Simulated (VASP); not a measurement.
# HfGeTe (P4/nmm) in VASP: further runs, part 2 of 3

VASP 6.6.1. The steps go on from the part before.

## (5) Single point, PBEsol (biaxial strain in the a-b plane: -1.5 %)

Input file INCAR:

```
  PREC = Accurate
  ENCUT = 520
  EDIFF = 1E-6
  ISMEAR = 0
  SIGMA = 0.1
  LREAL = F
  LASPH = T
  NELM = 100
  ALGO = Normal
  ISIF = 2
  LWAVE = F
  LCHARG = F
  GGA = PS
  NBANDS = 39
```

Input file KPOINTS:

```
regular mesh
0
Gamma
  10 10 4
```

Input file POSCAR:

```
HfGeTe
1.0
    3.7804189331      0.0000000000      0.0000000000
    0.0000000000      3.7804189331      0.0000000000
    0.0000000000      0.0000000000      8.5199577679
Hf Ge Te
2 2 2
Direct
    0.0000000000      0.5000000000      0.2470326207
    0.5000000000      0.0000000000      0.7529673793
    0.0000000000      0.0000000000      0.0000000000
    0.5000000000      0.5000000000      0.0000000000
    0.0000000000      0.5000000000      0.6206532513
    0.5000000000      0.0000000000      0.3793467487
```

Potentials or basis: VASP PAW PBE potentials, release 64 (Hf_pv, Ge_d, Te).

Run with:

```bash
> cat potpaw_PBE.64/Hf_pv/POTCAR potpaw_PBE.64/Ge_d/POTCAR potpaw_PBE.64/Te/POTCAR > POTCAR
> mpirun -np 1 vasp_std > vasp.out
```

OUTCAR:

```text
PREC = Accurate
   ENCUT = 520
   EDIFF = 1E-6
   ISMEAR = 0
   LREAL = F
   LASPH = T
   NELM = 100
   ISIF = 2
   GGA = PS

 ion  position               nearest neighbor table
   1  0.000  0.500  0.247-   3 2.83   4 2.83   3 2.83   4 2.83   6 2.90   6 2.90   6 2.90   6 2.90
                             5 3.18
   2  0.500  0.000  0.753-   3 2.83   4 2.83   4 2.83   3 2.83   5 2.90   5 2.90   5 2.90   5 2.90
                             6 3.18
   3  0.000  0.000  0.000-   4 2.67   4 2.67   4 2.67   4 2.67   2 2.83   2 2.83   1 2.83   1 2.83

   4  0.500  0.500  0.000-   3 2.67   3 2.67   3 2.67   3 2.67   2 2.83   1 2.83   1 2.83   2 2.83

   5  0.000  0.500  0.621-   2 2.90   2 2.90   2 2.90   2 2.90   1 3.18   6 3.37   6 3.37   6 3.37
                             6 3.37
   6  0.500  0.000  0.379-   1 2.90   1 2.90   1 2.90   1 2.90   2 3.18   5 3.37   5 3.37   5 3.37
                             5 3.37

  LATTYP: Found a simple tetragonal cell.
 ALAT       =     3.7804189331
 C/A-ratio  =     2.2537073056

  Lattice vectors:

 A1 = (   3.7804189331,   0.0000000000,   0.0000000000)
 A2 = (   0.0000000000,   3.7804189331,   0.0000000000)
 A3 = (   0.0000000000,   0.0000000000,   8.5199577679)
[... 181 lines left out ...]
  free energy    TOTEN  =       -42.36735125 eV

  energy without entropy =      -42.36156522  energy(sigma->0) =      -42.36445824

 E-fermi :   8.2889     XC(G=0): -11.5030

 val. band max:        8.2029000415   @ k =   0.2000   0.0000   0.5000
 cond. band min:       8.3081061030   @ k =   0.1000   0.1000   0.5000
 fundamental gap:      0.1052060615
 Fermi energy:         8.2889103069

 k-point     1 :       0.0000    0.0000    0.0000
  band No.  band energies     occupation
      1     -22.9795      2.00000
      2     -22.9795      2.00000
      3     -22.9791      2.00000
      4     -22.9791      2.00000
      5     -22.9628      2.00000
      6     -22.9484      2.00000
[... 997 lines left out ...]
     38      11.7471      0.00000
     39      12.5350      0.00000

 [... further k-points ...]
[... 5 lines left out ...]
  --------------------------------------------------------------------------------------
  -------------------------------------------------------------------------------------
  Total        2.3219390      2.3219390      0.4395737      0.0000000      0.0000000     -0.0000000
  in kB       30.5523122     30.5523122      5.7839557      0.0000000      0.0000000     -0.0000000
  external PRESSURE =      22.2961934 kB  Pullay stress =       0.0000000 kB

 VOLUME and BASIS-vectors are now :
 -----------------------------------------------------------------------------
  energy-cutoff  :      520.00
  volume of cell :      121.76
      direct lattice vectors                 reciprocal lattice vectors
     3.780418933  0.000000000  0.000000000     0.264520948  0.000000000  0.000000000
     0.000000000  3.780418933  0.000000000     0.000000000  0.264520948  0.000000000
     0.000000000  0.000000000  8.519957768     0.000000000  0.000000000  0.117371474

 POSITION                                       TOTAL-FORCE (eV/Angst)
 -----------------------------------------------------------------------------------
      0.00000      1.89021      2.10471         0.000000      0.000000     -0.177011
      1.89021      0.00000      6.41525        -0.000000      0.000000      0.177011
      0.00000      0.00000      0.00000         0.000000     -0.000000      0.000000
      1.89021      1.89021      0.00000         0.000000      0.000000      0.000000
      0.00000      1.89021      5.28794         0.000000      0.000000     -0.035667
      1.89021      0.00000      3.23202         0.000000     -0.000000      0.035667
 -----------------------------------------------------------------------------------
    total drift:                                0.000000      0.000000      0.000000

  FREE ENERGIE OF THE ION-ELECTRON SYSTEM (eV)
  ---------------------------------------------------
  free  energy   TOTEN  =       -42.3673512532 eV

  energy  without entropy=      -42.3615652204  energy(sigma->0) =      -42.36445824
```

Run time: 5.6 min. Hardware: 1 thread of Oxide Virtual Turin-like, shared host; peak memory 0.37 GiB.

What came out:

```yaml
Free_energy: -42.3674 eV
Pressure: 2.2 GPa
Largest_force: 0.177 eV/Å
Band_gap_on_the_k_mesh: zero (band 30 reaches 8.66 eV, above the bottom of band 31 at 8.09 eV)
```

Forces on the atoms (eV/Å):
```
Hf   0.000  0.000 -0.177
Hf   0.000  0.000  0.177
Ge   0.000  0.000  0.000
Ge   0.000  0.000  0.000
Te   0.000  0.000 -0.036
Te   0.000  0.000  0.036
```

Stress tensor (GPa, compression positive):
```
3.06 0.00 0.00
0.00 3.06 0.00
0.00 0.00 0.58
```

Levels at points of the mesh, in eV from the Fermi level:
| k point | band 28 | band 29 | band 30 | band 31 | band 32 | band 33 |
| --- | --- | --- | --- | --- | --- | --- |
| (0.00, 0.00, 0.00) | -1.10 | -1.10 | -0.43 | -0.18 | -0.12 | 1.44 |
| (0.50, 0.00, 0.00) | -2.01 | -0.66 | -0.66 | 0.55 | 0.55 | 1.96 |
| (0.50, 0.50, 0.00) | -3.73 | -2.22 | -2.22 | 2.38 | 2.38 | 3.07 |
| (0.00, 0.00, 0.50) | -2.29 | -0.96 | -0.96 | 0.19 | 0.25 | 1.49 |
| (0.50, 0.00, 0.50) | -1.38 | -0.35 | -0.35 | 0.92 | 0.92 | 1.82 |
| (0.50, 0.50, 0.50) | -3.22 | -2.24 | -2.24 | 0.93 | 0.93 | 2.60 |

Caveat: the cell differs from its parent crystal (biaxial strain in the a-b plane: -1.5 %); the PAW data sets were made with another functional, which shifts forces and pressure a little; spin-orbit coupling is left out, which moves the levels of the heavy elements.

## (6) Single point, PBEsol (biaxial strain in the a-b plane: -1.5 %, then relaxed in part)

Input file INCAR:

```
SYSTEM = HfGeTe
ALGO = Normal
EDIFF = 1E-6
ENCUT = 520
GGA = PS
ISIF = 2
ISMEAR = 0
LASPH = .True.
LCHARG = .True.
LELF = .True.
LREAL = .False.
LVHAR = .True.
LWAVE = .False.
NBANDS = 39
NELM = 80
PREC = Accurate
SIGMA = 0.1
```

Input file KPOINTS:

```
k-points
0
Gamma
  10 10 4
  0 0 0
```

Input file POSCAR:

```
HfGeTe
1.0
    3.7804189331      0.0000000000      0.0000000000
    0.0000000000      3.7804189331      0.0000000000
    0.0000000000      0.0000000000      8.6071143260
Hf Ge Te
2 2 2
Direct
    0.0000000000      0.5000000000      0.2442828779
    0.5000000000      0.0000000000      0.7557171221
    0.0000000000      0.0000000000      0.0000000000
    0.5000000000      0.5000000000      0.0000000000
    0.0000000000      0.5000000000      0.6219038212
    0.5000000000      0.0000000000      0.3780961788
```

Potentials or basis: VASP PAW PBE potentials, release 64 (Hf_pv, Ge_d, Te).

Run with:

```bash
> cat potpaw_PBE.64/Hf_pv/POTCAR potpaw_PBE.64/Ge_d/POTCAR potpaw_PBE.64/Te/POTCAR > POTCAR
> mpirun -np 1 vasp_std > vasp.out
```

OUTCAR:

```text
SYSTEM = HfGeTe
   EDIFF = 1E-6
   ENCUT = 520
   GGA = PS
   ISIF = 2
   ISMEAR = 0
   LASPH = .True.
   LREAL = .False.
   NELM = 80
   PREC = Accurate

 ion  position               nearest neighbor table
   1  0.000  0.500  0.244-   3 2.83   4 2.83   3 2.83   4 2.83   6 2.91   6 2.91   6 2.91   6 2.91
                             5 3.25
   2  0.500  0.000  0.756-   3 2.83   4 2.83   4 2.83   3 2.83   5 2.91   5 2.91   5 2.91   5 2.91
                             6 3.25
[... 1225 lines left out ...]
  -------------------------------------------------------------------------------------
  Total        1.6466224      1.6466224     -0.1537643      0.0000000      0.0000000      0.0000000
  in kB       21.4470299     21.4470299     -2.0027585      0.0000000      0.0000000      0.0000000
  external PRESSURE =      13.6304338 kB  Pullay stress =       0.0000000 kB

 VOLUME and BASIS-vectors are now :
 -----------------------------------------------------------------------------
  energy-cutoff  :      520.00
  volume of cell :      123.01
      direct lattice vectors                 reciprocal lattice vectors
     3.780418933  0.000000000  0.000000000     0.264520948  0.000000000  0.000000000
     0.000000000  3.780418933  0.000000000     0.000000000  0.264520948  0.000000000
     0.000000000  0.000000000  8.607114326     0.000000000  0.000000000  0.116182958

 POSITION                                       TOTAL-FORCE (eV/Angst)
 -----------------------------------------------------------------------------------
      0.00000      1.89021      2.10257        -0.000000     -0.000000     -0.011545
      1.89021      0.00000      6.50454        -0.000000      0.000000      0.011545
      0.00000      0.00000      0.00000         0.000000     -0.000000      0.000000
      1.89021      1.89021      0.00000        -0.000000      0.000000      0.000000
      0.00000      1.89021      5.35280        -0.000000     -0.000000      0.002877
      1.89021      0.00000      3.25432        -0.000000      0.000000     -0.002877
 -----------------------------------------------------------------------------------
    total drift:                                0.000000      0.000000      0.000000

  FREE ENERGIE OF THE ION-ELECTRON SYSTEM (eV)
  ---------------------------------------------------
  free  energy   TOTEN  =       -42.3723135039 eV

  energy  without entropy=      -42.3670688997  energy(sigma->0) =      -42.36969120
```

OSZICAR:

```text
N       E                     dE             d eps       ncg     rms          rms(c)
DAV:   1     0.546336511140E+03    0.54634E+03   -0.28515E+04  6059   0.293E+03
DAV:   2     0.485996510918E+02   -0.49774E+03   -0.47696E+03  4946   0.816E+02
DAV:   3    -0.389795641943E+02   -0.87579E+02   -0.85060E+02  5768   0.173E+02
DAV:   4    -0.440801804148E+02   -0.51006E+01   -0.50621E+01  6278   0.454E+01
DAV:   5    -0.442195232553E+02   -0.13934E+00   -0.13923E+00  6430   0.845E+00    0.590E+01
DAV:   6    -0.424745801853E+02    0.17449E+01   -0.46981E+00  7048   0.886E+00    0.365E+01
DAV:   7    -0.424135655735E+02    0.61015E-01   -0.13457E+00  6518   0.715E+00    0.582E+00
DAV:   8    -0.423750510267E+02    0.38515E-01   -0.25054E-01  6155   0.221E+00    0.138E+00
DAV:   9    -0.423730580795E+02    0.19929E-02   -0.34545E-02  6704   0.159E+00    0.507E-01
DAV:  10    -0.423723171656E+02    0.74091E-03   -0.37894E-03  6605   0.312E-01    0.930E-02
DAV:  11    -0.423723180512E+02   -0.88566E-06   -0.47686E-04  6228   0.160E-01    0.758E-02
DAV:  12    -0.423723144038E+02    0.36475E-05   -0.28653E-05  6465   0.315E-02    0.229E-02
DAV:  13    -0.423723135039E+02    0.89985E-06   -0.29531E-06  4866   0.118E-02
   1 F= -.42372314E+02 E0= -.42369691E+02  d E =-.524460E-02
```

stdout:

```text
POSCAR found type information on POSCAR HfGeTe
 POSCAR found :  3 types and       6 ions
 scaLAPACK will be used
 -----------------------------------------------------------------------------
|                                                                             |
|                                                                             |
|     You enforced a specific xc type in the INCAR file but a different       |
|     I HOPE YOU KNOW WHAT YOU ARE DOING!                                     |
|                                                                             |
 -----------------------------------------------------------------------------

 LDA part: xc-table for (Slater+PW92), standard interpolation
 POSCAR, INCAR and KPOINTS ok, starting setup
 FFT: planning ... GRIDC
 FFT: planning ... GRID_SOFT
 FFT: planning ... GRID
 WAVECAR not read
 entering main loop
```

It took 6.5 min on 1 thread of Oxide Virtual Turin-like, shared host; peak memory 0.37 GiB.

What came out:

```yaml
Free_energy: -42.3723 eV
Pressure: 1.4 GPa
Largest_force: 0.012 eV/Å
Band_gap_on_the_k_mesh: zero (band 30 reaches 8.53 eV, above the bottom of band 31 at 7.93 eV)
```

Forces in eV/Å, atoms in the order of the input:
```
Hf   0.000  0.000 -0.012
Hf   0.000  0.000  0.012
Ge   0.000  0.000  0.000
Ge   0.000  0.000  0.000
Te   0.000  0.000  0.003
Te   0.000  0.000 -0.003
```

Caveat: the cell differs from its parent crystal (biaxial strain in the a-b plane: -1.5 %, then relaxed in part); the PAW data sets were made with another functional, which shifts forces and pressure a little; spin-orbit coupling is left out, which moves the levels of the heavy elements.

(Part 2 of 3 ends here.)
